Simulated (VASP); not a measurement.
**CdF2: NMR shieldings**

Wanted: the shieldings and field gradients at the nuclei of CdF2. The cell is of the fluorite type, one of the forms listed for this formula. The start is a cell from a database of measured crystal structures.

Program: VASP 6.6.1. Level of theory: PBE; plane waves and PAW (Cd, F), in the first sound run; inputs show where later runs differ. Results are calculated unless marked as measured.

**1. Starting point**

Symmetry: Fm-3m, No. 225, cubic system. The conventional cell has a = 5.388 Å, b = 5.388 Å, c = 5.388 Å, α = 90.00°, β = 90.00°, γ = 90.00°. Nearest to Cd lie 8 F at 2.33 Å. Nearest to F lie 4 Cd at 2.33 Å. Farther neighbours and most contacts between anions are not listed.

Structure file:

```xyz
3
Lattice="0.0000 2.6940 2.6940 2.6940 0.0000 2.6940 2.6940 2.6940 0.0000" Properties=species:S:1:pos:R:3 pbc="T T T"
Cd    0.0000    0.0000    0.0000
F     4.0410    4.0410    4.0410
F     1.3470    1.3470    1.3470
```

**2. Ground state**

Linear response needs an insulator, so the gap is checked first.

Input file INCAR:

```
SYSTEM = CdF2
PREC = Accurate
ENCUT = 520
EDIFF = 1E-07
NELM = 100
ISMEAR = 0
SIGMA = 0.01
LREAL = .FALSE.
ALGO = Normal
GGA = PE
NBANDS = 19
LORBIT = 11
LWAVE = .FALSE.
LCHARG = .FALSE.
KPAR = 2
```

Input file POSCAR:

```
CdF2
1.0
    0.0000000000      2.6940000000      2.6940000000
    2.6940000000      0.0000000000      2.6940000000
    2.6940000000      2.6940000000      0.0000000000
Cd F
1 2
Direct
    0.0000000000      0.0000000000      0.0000000000
    0.7500000000      0.7500000000      0.7500000000
    0.2500000000      0.2500000000      0.2500000000
```

Input file KPOINTS:

```
Automatic mesh
0
Gamma
6 6 6
0 0 0
```

Potentials, in the order of the species: Cd and F (PBE family, release 64).

On the command line:

```sh
mpirun -np 2 vasp_std
```

What it wrote:

```text
[banner, memory and clock lines left out]
running    2 mpi-ranks, on    1 nodes
 distrk:  each k-point on    1 cores,    2 groups
 distr:  one band on    1 cores,    1 groups

 POSCAR found type information on POSCAR CdF
 POSCAR found :  2 types and       3 ions
 LDA part: xc-table for (Slater+PW92), standard interpolation
 POSCAR, INCAR and KPOINTS ok, starting setup
 FFT: planning ... GRIDC
 FFT: planning ... GRID_SOFT
 FFT: planning ... GRID
 WAVECAR not read
 entering main loop
       N       E                     dE             d eps       ncg     rms          rms(c)
DAV:   1     0.195743065383E+03    0.19574E+03   -0.15895E+04   632   0.140E+03
DAV:   2    -0.399254725098E+01   -0.19974E+03   -0.19243E+03   652   0.353E+02
DAV:   3    -0.125250156138E+02   -0.85325E+01   -0.85060E+01   679   0.799E+01
DAV:   4    -0.125662418911E+02   -0.41226E-01   -0.41223E-01   653   0.562E+00
DAV:   5    -0.125663878108E+02   -0.14592E-03   -0.14592E-03   674   0.306E-01    0.103E+01
DAV:   6    -0.108299913056E+02    0.17364E+01   -0.43308E+00   759   0.388E+01    0.740E+00
DAV:   7    -0.108741300130E+02   -0.44139E-01   -0.87670E-01   620   0.881E+00    0.427E+00
DAV:   8    -0.108674079130E+02    0.67221E-02   -0.13984E-01   611   0.363E+00    0.700E-01
DAV:   9    -0.108587188988E+02    0.86890E-02   -0.35258E-02   723   0.235E+00    0.872E-02
DAV:  10    -0.108592929547E+02   -0.57406E-03   -0.29868E-03   623   0.622E-01    0.119E-01
DAV:  11    -0.108593843382E+02   -0.91383E-04   -0.12962E-04   659   0.125E-01    0.381E-02
DAV:  12    -0.108594079448E+02   -0.23607E-04   -0.43594E-05   614   0.597E-02    0.184E-02
DAV:  13    -0.108594098999E+02   -0.19551E-05   -0.69460E-06   626   0.219E-02    0.329E-03
DAV:  14    -0.108594096642E+02    0.23571E-06   -0.56902E-07   648   0.997E-03    0.862E-04
DAV:  15    -0.108594096962E+02   -0.31983E-07   -0.66978E-08   503   0.251E-03
   1 F= -.10859410E+02 E0= -.10859410E+02  d E =-.688228E-24
```

Wall time 12 s (2 MPI ranks of AMD EPYC 7R43, shared host); peak memory 0.24 GiB.

Lines that name or quote the potential files are left out of all logs, and their timing lines are given in words.

Parts of OUTCAR (step 2):

```text
ion  position               nearest neighbor table
   1  0.000  0.000  0.000-   2 2.33   2 2.33   2 2.33   2 2.33   3 2.33   3 2.33   3 2.33   3 2.33

  LATTYP: Found a face centered cubic cell.
 ALAT       =     5.3880000000

 Subroutine GETGRP returns: Found 48 space group operations
 (whereof 48 operations were pure point group operations)

The static configuration has the point symmetry O_h .

 Found     16 irreducible k-points:

   k-points           NKPTS =     16   k-points in BZ     NKDIM =     16   number of bands    NBANDS=     19

   dimension x,y,z NGX =    28 NGY =   28 NGZ =   28
   dimension x,y,z NGXF=    56 NGYF=   56 NGZF=   56

   ENCUT  =  520.0 eV  38.22 Ry    6.18 a.u.   7.08  7.08  7.08*2*pi/ulx,y,z

   NELECT =      26.0000    total number of electrons

 k-points in reciprocal lattice and weights: Automatic mesh
   0.00000000  0.00000000  0.00000000       0.005
   0.16666667  0.00000000  0.00000000       0.037
   0.33333333  0.00000000  0.00000000       0.037
   0.50000000  0.00000000  0.00000000       0.019
   0.16666667  0.16666667  0.00000000       0.028
   0.33333333  0.16666667  0.00000000       0.111
   0.50000000  0.16666667  0.00000000       0.111
  -0.33333333  0.16666667  0.00000000       0.111
  -0.16666667  0.16666667  0.00000000       0.056
[...]
-0.33333333  0.33333333  0.16666667       0.111
  -0.33333333  0.50000000  0.16666667       0.056

 average (electrostatic) potential at core
       1 -39.0147       2 -77.8942       3 -77.8942

 E-fermi :  -1.2619

 k-point     1 :       0.0000    0.0000    0.0000
  band No.  band energies     occupation
    ...
      9      -2.2821      2.00000
     10      -2.2821      2.00000
     11      -1.8104      2.00000
     12      -1.8103      2.00000
     13      -1.8103      2.00000
     14       1.7565      0.00000
     15      11.3922      0.00000
     16      11.3922      0.00000
     17      11.3922      0.00000
     18      16.3278      0.00000
    ...

 k-point     2 :       0.1667    0.0000    0.0000
  band No.  band energies     occupation
    ...
      9      -2.4671      2.00000
     10      -2.4671      2.00000
     11      -2.0469      2.00000
     12      -1.7883      2.00000
     13      -1.7883      2.00000
     14       2.7251      0.00000
     15      10.2869      0.00000
     16      11.7893      0.00000
     17      11.7893      0.00000
     18      17.8250      0.00000
    ...

 k-point     3 :       0.3333    0.0000    0.0000
  band No.  band energies     occupation
    ...
      9      -2.9080      2.00000
     10      -2.8962      2.00000
     11      -2.8962      2.00000
     12      -1.7349      2.00000
     13      -1.7349      2.00000
     14       4.6053      0.00000
     15       8.7859      0.00000
     16      12.6767      0.00000
     17      12.6767      0.00000
     18      17.1719      0.00000
    ...

  Total        1.5113121      1.5113121      1.5113121     -0.0000000      0.0000000     -0.0000000
  in kB       61.9215720     61.9215720     61.9215720     -0.0000000      0.0000000     -0.0000000
  external PRESSURE =      61.9215720 kB  Pullay stress =       0.0000000 kB

  energy-cutoff  :      520.00
  volume of cell :       39.10
      direct lattice vectors                 reciprocal lattice vectors
     0.000000000  2.694000000  2.694000000    -0.185597624  0.185597624  0.185597624
     2.694000000  0.000000000  2.694000000     0.185597624 -0.185597624  0.185597624
     2.694000000  2.694000000  0.000000000     0.185597624  0.185597624 -0.185597624

 POSITION                                       TOTAL-FORCE (eV/Angst)
 -----------------------------------------------------------------------------------
      0.00000      0.00000      0.00000        -0.000000      0.000000     -0.000000
      4.04100      4.04100      4.04100        -0.000000     -0.000000     -0.000000
      1.34700      1.34700      1.34700         0.000000      0.000000      0.000000
 -----------------------------------------------------------------------------------
    total drift:                                0.000000      0.000000      0.000000

  FREE ENERGIE OF THE ION-ELECTRON SYSTEM (eV)
  ---------------------------------------------------
  free  energy   TOTEN  =       -10.8594096962 eV

  energy  without entropy=      -10.8594096962  energy(sigma->0) =      -10.85940970

 total charge
# of ion       s       p       d       tot
------------------------------------------
    1        0.231   0.196   9.691  10.119
    2        1.740   4.344   0.000   6.083
    3        1.740   4.344   0.000   6.083
--------------------------------------------------
tot          3.711   8.883   9.691  22.285

[... 3 further parts left out ...]
```

The gap is read on the k-mesh alone, so it is an upper bound where the band edges lie off the mesh.

This step gave:

```
free energy (TOTEN)            : -10.86 eV
Fermi energy                   : -1.262 eV
pressure                       : 6.192 GPa
gap on the k-mesh              : 3.087 eV
least direct gap on the k-mesh : 3.567 eV
```

The cell has a gap of 3.09 eV on this mesh and a pressure of +6.2 GPa, which holds the misfit of the given cell and coordinates with this functional, and any error of cutoff, mesh and data sets. Spin-orbit coupling is left out, which can shift or reorder these edges.

(Continued in part 2 of 3.)

[Lines on the potential files, build, host, timing and source positions are cut from VASP's logs without a mark.]

[Logs are printed without paths, hosts, clocks, repeated set-up lines and the standing remarks that a program may print on its own settings, such as how far it seeks lower states.]

[Hosts, paths, dates, database ids (printed as entryN), source tags and the programs' standing remarks are cut or masked in the printed files.]
